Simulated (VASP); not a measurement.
# LuZn in VASP: notebook, part 2 of 2

VASP 6.6.1. The steps go on from the part before.

### 4 Single point, LDA

Input file INCAR:

```
ALGO = Normal
EDIFF = 1E-6
ENCUT = 520
GGA = CA
ISIF = 2
ISMEAR = -1
LASPH = True
LCHARG = True
LELF = True
LREAL = False
LVHAR = True
LWAVE = False
NBANDS = 26
NELM = 100
PREC = Accurate
SIGMA = 0.05
```

Input file KPOINTS:

```
k-points
0
Gamma
  10 10 10
```

Input file POSCAR:

```
LuZn
1.0
    3.4910000000      0.0436375000      0.0436375000
    0.0436375000      3.4910000000      0.0436375000
    0.0436375000      0.0436375000      3.4910000000
Lu Zn
1 1
Direct
    0.0000000000      0.0000000000      0.0000000000
    0.5000000000      0.5000000000      0.5000000000
```

Potentials or basis: VASP PAW PBE potentials, release 64 (Lu, Zn).

On the command line:

```bash
$ cat potpaw_PBE.64/Lu/POTCAR potpaw_PBE.64/Zn/POTCAR > POTCAR
$ mpirun -np 1 vasp_std > vasp.out
```

OUTCAR:

```text
EDIFF = 1E-6
   ENCUT = 520
   GGA = CA
   ISIF = 2
   ISMEAR = -1
   LASPH = True
   LREAL = False
   NELM = 100
   PREC = Accurate

 ion  position               nearest neighbor table
   1  0.000  0.000  0.000-   2 3.00   2 3.00   2 3.00   2 3.00   2 3.00   2 3.00   2 3.10   2 3.10

   2  0.500  0.500  0.500-   1 3.00   1 3.00   1 3.00   1 3.00   1 3.00   1 3.00   1 3.10   1 3.10

  LATTYP: Found a trigonal (rhomboedric) cell.
 ALAT       =     3.4915454261
 COS(alpha) =     0.0251483911

  Lattice vectors:

 A1 = (   3.4910000000,   0.0436375000,   0.0436375000)
 A2 = (   0.0436375000,   3.4910000000,   0.0436375000)
 A3 = (   0.0436375000,   0.0436375000,   3.4910000000)

Analysis of symmetry for initial positions (statically):
=====================================================================
 Subroutine PRICEL returns:
 Original cell was already a primitive cell.

 Routine SETGRP: Setting up the symmetry group for a
 trigonal (rhombohedral) supercell.

[... 153 lines left out ...]
 NGX is ok and might be reduce to    28
   NGX = 13   NGY = 13   NGZ = 13

 number of electron      37.0000006 magnetization

 Free energy of the ion-electron system (eV)
  ---------------------------------------------------
  ext. energy  EPLUGINS =         0.00000000
  ---------------------------------------------------
  free energy    TOTEN  =        -7.68992618 eV

  energy without entropy =       -7.67343759  energy(sigma->0) =       -7.68168188

 E-fermi :   2.3136     XC(G=0): -11.5241

 val. band max:        2.3028397533   @ k =   0.5000   0.3000   0.1000
 cond. band min:       2.3144771959   @ k =   0.1000   0.0000   0.0000
 fundamental gap:      0.0116374426
 Fermi energy:         2.3136165423

 k-point     1 :       0.0000    0.0000    0.0000
  band No.  band energies     occupation
      1     -53.8041      2.00000
      2     -24.5561      2.00000
      3     -24.5561      2.00000
      4     -24.5495      2.00000
      5      -5.5496      2.00000
      6      -4.9616      2.00000
[... 685 lines left out ...]
     25      10.4849      0.00000
     26      11.5075      0.00000

 [... further k-points ...]
[... 5 lines left out ...]
  --------------------------------------------------------------------------------------
  -------------------------------------------------------------------------------------
  Total       -1.5911317     -1.5911317     -1.5911317     -0.2824635     -0.2824635     -0.2824635
  in kB      -59.9472262    -59.9472262    -59.9472262    -10.6420514    -10.6420514    -10.6420514
  external PRESSURE =     -59.9472262 kB  Pullay stress =       0.0000000 kB

 VOLUME and BASIS-vectors are now :
 -----------------------------------------------------------------------------
  energy-cutoff  :      520.00
  volume of cell :       42.53
      direct lattice vectors                 reciprocal lattice vectors
     3.491000000  0.043637500  0.043637500     0.286539312 -0.003537522 -0.003537522
     0.043637500  3.491000000  0.043637500    -0.003537522  0.286539312 -0.003537522
     0.043637500  0.043637500  3.491000000    -0.003537522 -0.003537522  0.286539312

 POSITION                                       TOTAL-FORCE (eV/Angst)
 -----------------------------------------------------------------------------------
      0.00000      0.00000      0.00000         0.000000      0.000000      0.000000
      1.78914      1.78914      1.78914        -0.000000     -0.000000     -0.000000
 -----------------------------------------------------------------------------------
    total drift:                                0.000000      0.000000      0.000000

  FREE ENERGIE OF THE ION-ELECTRON SYSTEM (eV)
  ---------------------------------------------------
  free  energy   TOTEN  =        -7.6899261783 eV

  energy  without entropy=       -7.6734375894  energy(sigma->0) =       -7.68168188
```

stdout:

```text
POSCAR found type information on POSCAR LuZn
 POSCAR found :  2 types and       2 ions
 scaLAPACK will be used
 -----------------------------------------------------------------------------
|                                                                             |
|                                                                             |
|     You enforced a specific xc type in the INCAR file but a different       |
|     I HOPE YOU KNOW WHAT YOU ARE DOING!                                     |
|                                                                             |
 -----------------------------------------------------------------------------

 LDA part: xc-table for (Slater(with rela. corr.)+CA(PZ))
 , standard interpolation
 POSCAR, INCAR and KPOINTS ok, starting setup
 FFT: planning ... GRIDC
 FFT: planning ... GRID_SOFT
 FFT: planning ... GRID
 WAVECAR not read
 entering main loop
```

It took 1.9 min on 1 thread of Intel Xeon 8259CL, shared host; peak memory 0.26 GiB.

Results:

* Free energy: -7.6899 eV
* Pressure: -6.0 GPa
* Band gap on the k mesh: zero (an odd number of electrons rules out a gap without spin polarisation)

Levels at points of the mesh, in eV from the Fermi level:
| k point | band 17 | band 18 | band 19 | band 20 | band 21 | band 22 |
| --- | --- | --- | --- | --- | --- | --- |
| (0.00, 0.00, 0.00) | -5.16 | 0.07 | 0.07 | 4.78 | 4.78 | 4.84 |
| (0.50, 0.00, 0.00) | -4.31 | -4.20 | 0.51 | 1.53 | 1.71 | 4.93 |
| (0.50, 0.50, 0.00) | -4.05 | -0.52 | -0.27 | -0.24 | 3.12 | 3.20 |
| (0.50, 0.50, 0.50) | -2.02 | -1.88 | -1.88 | -0.20 | 4.77 | 5.24 |

Caveat: the cell stands under tension; the PAW data sets were made with another functional, which shifts forces and pressure a little; spin-orbit coupling is left out, which moves the levels of the heavy elements.

### 5 Overview

| cell | gap on the mesh (eV) | pressure (GPa) |
| --- | --- | --- |
| a = 3.491 Å, 2 atoms | none | -6.1 |
| a = 3.492 Å, angles 91.4°, 2 atoms | none | -6.0 |
| a = 3.492 Å, angles 88.6°, 2 atoms | none | -6.0 |

Alike in all rows: task single point; level LDA; potentials or basis VASP PAW PBE potentials, release 64 (Lu, Zn); no spin polarisation; k mesh 10 × 10 × 10; cutoff (eV) 520; smearing fermi-dirac 0.05 eV.

Caveats: the cell stands under tension; the PAW data sets were made with another functional, which shifts forces and pressure a little; spin-orbit coupling is left out, which moves the levels of the heavy elements.

Absolute energies hang on the potentials; compare differences alone.
